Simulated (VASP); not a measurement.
# LuI3 (P6_3/mmc) in VASP: single point with PBEsol

Aim: the single point of LuI3 with PBEsol.

Everything below comes from runs of VASP 6.6.1. Logs are shortened: lines on timing, memory, paths and dates and some standing lists are left out, and cuts for length are marked.

**1. The cell of the first run**

The structure is hexagonal, space group P6_3/mmc (No. 194). Conventional cell: a = 11.125 Å, b = 11.125 Å, c = 3.915 Å, α = 90.00°, β = 90.00°, γ = 120.00°. Within 4.0 Å of Lu (site symmetry -6m2) lie 6 I at 3.00 Å and 2 Lu at 3.92 Å. Within 4.0 Å of I (site symmetry mm2) lie 2 Lu at 3.00 Å and 4 I at 3.92 to 3.93 Å.

**2. Single point, PBEsol**

The input, INCAR:

```
ALGO = Normal ; EDIFF = 1E-7
ENCUT = 520 ; GGA = PS
ISIF = 2 ; ISMEAR = 0
ISYM = 0 ; LASPH = T
LCHARG = F ; LREAL = F
LWAVE = F ; NBANDS = 56
NELM = 80 ; PREC = Accurate
SIGMA = 0.01
```

The input, KPOINTS:

```
Automatic mesh
0
Gamma
  2 2 5
  0.5 0.5 0.5
```

The input, POSCAR:

```
LuI3
1.0
   11.1253150000      0.0000000000      0.0000000000
   -5.5626580000      9.6348050000      0.0000000000
    0.0000000000      0.0000000000      3.9153460000
Lu I
2 6
Direct
    0.3333330000      0.6666670000      0.7500000000
    0.6666670000      0.3333330000      0.2500000000
    0.2156800000      0.4313600000      0.2500000000
    0.5686400000      0.7843200000      0.2500000000
    0.2156800000      0.7843200000      0.2500000000
    0.7843200000      0.5686400000      0.7500000000
    0.4313600000      0.2156800000      0.7500000000
    0.7843200000      0.2156800000      0.7500000000
```

Potentials or basis: VASP PAW PBE potentials, release 64 (Lu, I).

The run is started by

```sh
> cat potpaw_PBE.64/Lu/POTCAR potpaw_PBE.64/I/POTCAR > POTCAR
> mpirun -np 1 vasp_std > vasp.out
```

OUTCAR:

```text
EDIFF = 1E-7
   ENCUT = 520
   GGA = PS
   ISIF = 2
   ISMEAR = 0
   ISYM = 0
   LASPH = T
   LREAL = F
   NELM = 80
   PREC = Accurate

 ion  position               nearest neighbor table
   1  0.333  0.667  0.750-   5 3.00   5 3.00   3 3.00   3 3.00   4 3.00   4 3.00
   2  0.667  0.333  0.250-   8 3.00   8 3.00   6 3.00   6 3.00   7 3.00   7 3.00
   3  0.216  0.431  0.250-   1 3.00   1 3.00
   4  0.569  0.784  0.250-   1 3.00   1 3.00
   5  0.216  0.784  0.250-   1 3.00   1 3.00
   6  0.784  0.569  0.750-   2 3.00   2 3.00
   7  0.431  0.216  0.750-   2 3.00   2 3.00
   8  0.784  0.216  0.750-   2 3.00   2 3.00

IMPORTANT INFORMATION: All symmetrisations will be switched off!
NOSYMM: (Re-)initialisation of all symmetry stuff for point group C_1.

----------------------------------------------------------------------------------------

                                     Primitive cell

  volume of cell :     419.6869

  direct lattice vectors                    reciprocal lattice vectors
    11.125315000  0.000000000  0.000000000     0.089885095  0.051895191  0.000000000
    -5.562658000  9.634805000  0.000000000     0.000000000  0.103790373  0.000000000
     0.000000000  0.000000000  3.915346000     0.000000000  0.000000000  0.255405269

  length of vectors
    11.125315000 11.125314891  3.915346000     0.103790371  0.103790373  0.255405269

  position of ions in fractional coordinates (direct lattice)
     0.333333000  0.666667000  0.750000000
     0.666667000  0.333333000  0.250000000
     0.215680000  0.431360000  0.250000000
     0.568640000  0.784320000  0.250000000
     0.215680000  0.784320000  0.250000000
     0.784320000  0.568640000  0.750000000
     0.431360000  0.215680000  0.750000000
     0.784320000  0.215680000  0.750000000

  ion indices of the primitive-cell ions
   primitive index   ion index
                 1           1
                 2           2
                 3           3
                 4           4
                 5           5
                 6           6
                 7           7
                 8           8

----------------------------------------------------------------------------------------

 KPOINTS: Automatic mesh

Automatic generation of k-mesh.
 Grid dimensions read from file:
 generate k-points for:    2    2    5

[... 66 lines left out ...]
   NSW    =      0    number of steps for IOM
   IBRION =     -1    ionic relax: 0-MD 1-quasi-New 2-CG
   NFREE  =      0    steps in history (QN), initial steepest desc. (CG)
   ISIF   =      2    stress and relaxation
   ISYM   =      0    0-nonsym 1-usesym 2-fastsym
   POTIM  = 0.5000    time-step for ionic-motion
   TEBEG  =    0.0;   TEEND  =   0.0 temperature during run
   PSTRESS=    0.0 pullay stress
   NELECT =      92.0000    total number of electrons
   NUPDOWN=      -1.0000    fix difference up-down
   EMIN   =  10.00;   EMAX   =-10.00  energy-range for DOS
   EFERMI =   0.00;   METHOD = LEGACY
   ISMEAR =     0;   SIGMA  =   0.01  broadening in eV -4-tet -1-fermi 0-gaus
   EFERMI_NEDOS =   21; number of points for ismear=-14 and -15
   IALGO  =     38    algorithm
   IMIX   =      4    mixing-type and parameters
     AMIX     =   0.40;   BMIX     =  1.00
     AMIX_MAG =   1.60;   BMIX_MAG =  1.00
  volume/ion in A,a.u.               =      52.46       354.02
  Fermi-wavevector in a.u.,A,eV,Ry     =   0.987103  1.865353 13.257130  0.974372
  Thomas-Fermi vector in A             =   2.118532
   LORBIT       =      0    0 simple, 1 ext, 2 COOP (PROOUT), +10 PAW based schemes
   GGA     = PS    functional components
   LHFCALC =     F    Hartree Fock is set to
   AEXX    =    0.0000 exact exchange contribution
   IVDW    =     0    specifies the selected vdW correction
   LEPSILON=     F    determine dielectric tensor
   LRPA    =     F    only Hartree local field effects (RPA)
 non-spin polarized calculation
 Gauss-broadening in eV      SIGMA  =   0.01
  energy-cutoff  :      520.00
  volume of cell :      419.69
 maximum number of plane-waves:     11313
 NGX is ok and might be reduce to    84
   NGX = 41   NGY = 41   NGZ = 15

 number of electron      92.0000007 magnetization

 Free energy of the ion-electron system (eV)
  ---------------------------------------------------
  ext. energy  EPLUGINS =         0.00000000
  ---------------------------------------------------
  free energy    TOTEN  =       -30.36288331 eV

  energy without entropy =      -30.36288331  energy(sigma->0) =      -30.36288331

 E-fermi :  -0.0955     XC(G=0):  -6.9476

 val. band max:       -0.2459834034   @ k =   0.2500   0.0000   0.3000
 cond. band min:       2.2925100450   @ k =   0.2500  -0.2500   0.1000
 fundamental gap:      2.5384934484
 Fermi energy:        -0.0955333287

 k-point     1 :       0.2500    0.2500    0.1000
  band No.  band energies     occupation
      1     -55.8826      2.00000
      2     -55.8826      2.00000
      3     -26.5669      2.00000
      4     -26.5669      2.00000
      5     -26.5669      2.00000
      6     -26.5668      2.00000
[... 1405 lines left out ...]
     55       4.9663      0.00000
     56       4.9823      0.00000

 [... further k-points ...]

------------------------ aborting loop because EDIFF is reached ----------------------------------------

  FORCE on cell =-STRESS in cart. coord.  units (eV):
  Direction    XX          YY          ZZ          XY          YZ          ZX
  --------------------------------------------------------------------------------------
  -------------------------------------------------------------------------------------
  Total       -1.0335636     -1.0336838     -2.7950636     -0.0001189     -0.0000022      0.0000010
  in kB       -3.9456849     -3.9461436    -10.6703061     -0.0004539     -0.0000085      0.0000039
  external PRESSURE =      -6.1873782 kB  Pullay stress =       0.0000000 kB

 VOLUME and BASIS-vectors are now :
 -----------------------------------------------------------------------------
  energy-cutoff  :      520.00
  volume of cell :      419.69
      direct lattice vectors                 reciprocal lattice vectors
    11.125315000  0.000000000  0.000000000     0.089885095  0.051895191  0.000000000
    -5.562658000  9.634805000  0.000000000     0.000000000  0.103790373  0.000000000
     0.000000000  0.000000000  3.915346000     0.000000000  0.000000000  0.255405269

 POSITION                                       TOTAL-FORCE (eV/Angst)
 -----------------------------------------------------------------------------------
     -0.00001      6.42321      2.93651         0.000051     -0.000028     -0.000003
      5.56266      3.21160      0.97884        -0.000037      0.000022      0.000005
     -0.00000      4.15607      0.97884        -0.000009      0.113335      0.000000
      1.96340      7.55677      0.97884        -0.098160     -0.056662     -0.000000
     -1.96340      7.55677      0.97884         0.098111     -0.056644     -0.000000
      5.56266      5.47874      2.93651         0.000007     -0.113378      0.000000
      3.59926      2.07803      2.93651         0.098193      0.056684     -0.000002
      7.52605      2.07803      2.93651        -0.098156      0.056671     -0.000000
 -----------------------------------------------------------------------------------
    total drift:                                0.000001     -0.000004      0.000002

  FREE ENERGIE OF THE ION-ELECTRON SYSTEM (eV)
  ---------------------------------------------------
  free  energy   TOTEN  =       -30.3628833081 eV

  energy  without entropy=      -30.3628833081  energy(sigma->0) =      -30.36288331
```

OSZICAR:

```text
N       E                     dE             d eps       ncg     rms          rms(c)
DAV:   1     0.949874001170E+03    0.94987E+03   -0.33627E+04  5008   0.334E+03
DAV:   2     0.176216630460E+03   -0.77366E+03   -0.73227E+03  4040   0.944E+02
DAV:   3    -0.773628534175E+01   -0.18395E+03   -0.17767E+03  4176   0.199E+02
DAV:   4    -0.287576761585E+02   -0.21021E+02   -0.20898E+02  4368   0.617E+01
DAV:   5    -0.308934311482E+02   -0.21358E+01   -0.21245E+01  5936   0.167E+01    0.108E+01
DAV:   6    -0.304282074478E+02    0.46522E+00   -0.16024E+00  5936   0.216E+01    0.598E+00
DAV:   7    -0.303477298502E+02    0.80478E-01   -0.10471E+00  5080   0.476E+00    0.128E+00
DAV:   8    -0.303567502569E+02   -0.90204E-02   -0.12271E-01  5152   0.311E+00    0.873E-01
DAV:   9    -0.303598853060E+02   -0.31350E-02   -0.97112E-03  4984   0.429E-01    0.542E-01
DAV:  10    -0.303618080570E+02   -0.19228E-02   -0.23234E-03  5032   0.510E-01    0.232E-01
DAV:  11    -0.303626150834E+02   -0.80703E-03   -0.91270E-04  4768   0.177E-01    0.493E-02
DAV:  12    -0.303628592048E+02   -0.24412E-03   -0.25536E-04  4984   0.621E-02    0.361E-02
DAV:  13    -0.303629007334E+02   -0.41529E-04   -0.53631E-05  4448   0.618E-02    0.334E-02
DAV:  14    -0.303628840595E+02    0.16674E-04   -0.28212E-05  4528   0.433E-02    0.316E-03
DAV:  15    -0.303628832090E+02    0.85052E-06   -0.26618E-06  4632   0.130E-02    0.329E-03
DAV:  16    -0.303628832195E+02   -0.10557E-07   -0.15292E-06  3800   0.136E-02    0.197E-03
DAV:  17    -0.303628833081E+02   -0.88610E-07   -0.21678E-07  3424   0.105E-02
   1 F= -.30362883E+02 E0= -.30362883E+02  d E =-.560738-101
```

stdout:

```text
POSCAR found type information on POSCAR LuI
 POSCAR found :  2 types and       8 ions
 scaLAPACK will be used
 -----------------------------------------------------------------------------
|                                                                             |
|                                                                             |
|     You enforced a specific xc type in the INCAR file but a different       |
|     I HOPE YOU KNOW WHAT YOU ARE DOING!                                     |
|                                                                             |
 -----------------------------------------------------------------------------

 LDA part: xc-table for (Slater+PW92), standard interpolation
 POSCAR, INCAR and KPOINTS ok, starting setup
 FFT: planning ... GRIDC
 FFT: planning ... GRID_SOFT
 FFT: planning ... GRID
 WAVECAR not read
 entering main loop
```

Wall time 11 min (1 thread of Intel Xeon Platinum 8488C (Sapphire Rapids), shared host); peak memory 0.86 GiB.

What came out:

```
Free energy            : -30.3629 eV
Pressure               : -0.6 GPa
Largest force          : 0.113 eV/Å
Band gap on the k mesh : 2.54 eV (least direct gap 2.62 eV)
```

Forces on the atoms (eV/Å):
```
Lu   0.000  0.000  0.000
Lu   0.000  0.000  0.000
I    0.000  0.113  0.000
I   -0.098 -0.057  0.000
I    0.098 -0.057  0.000
I    0.000 -0.113  0.000
I    0.098  0.057  0.000
I   -0.098  0.057  0.000
```

Caveat: the PAW data sets were made with another functional, which shifts forces and pressure a little; spin-orbit coupling is left out, which moves the levels of the heavy elements; a shifted mesh leaves out Γ, where band edges can lie; this functional lacks dispersion, which binds layers or chains, so the pressure and a relaxed spacing across them are unreliable. A k mesh can miss the band edges.
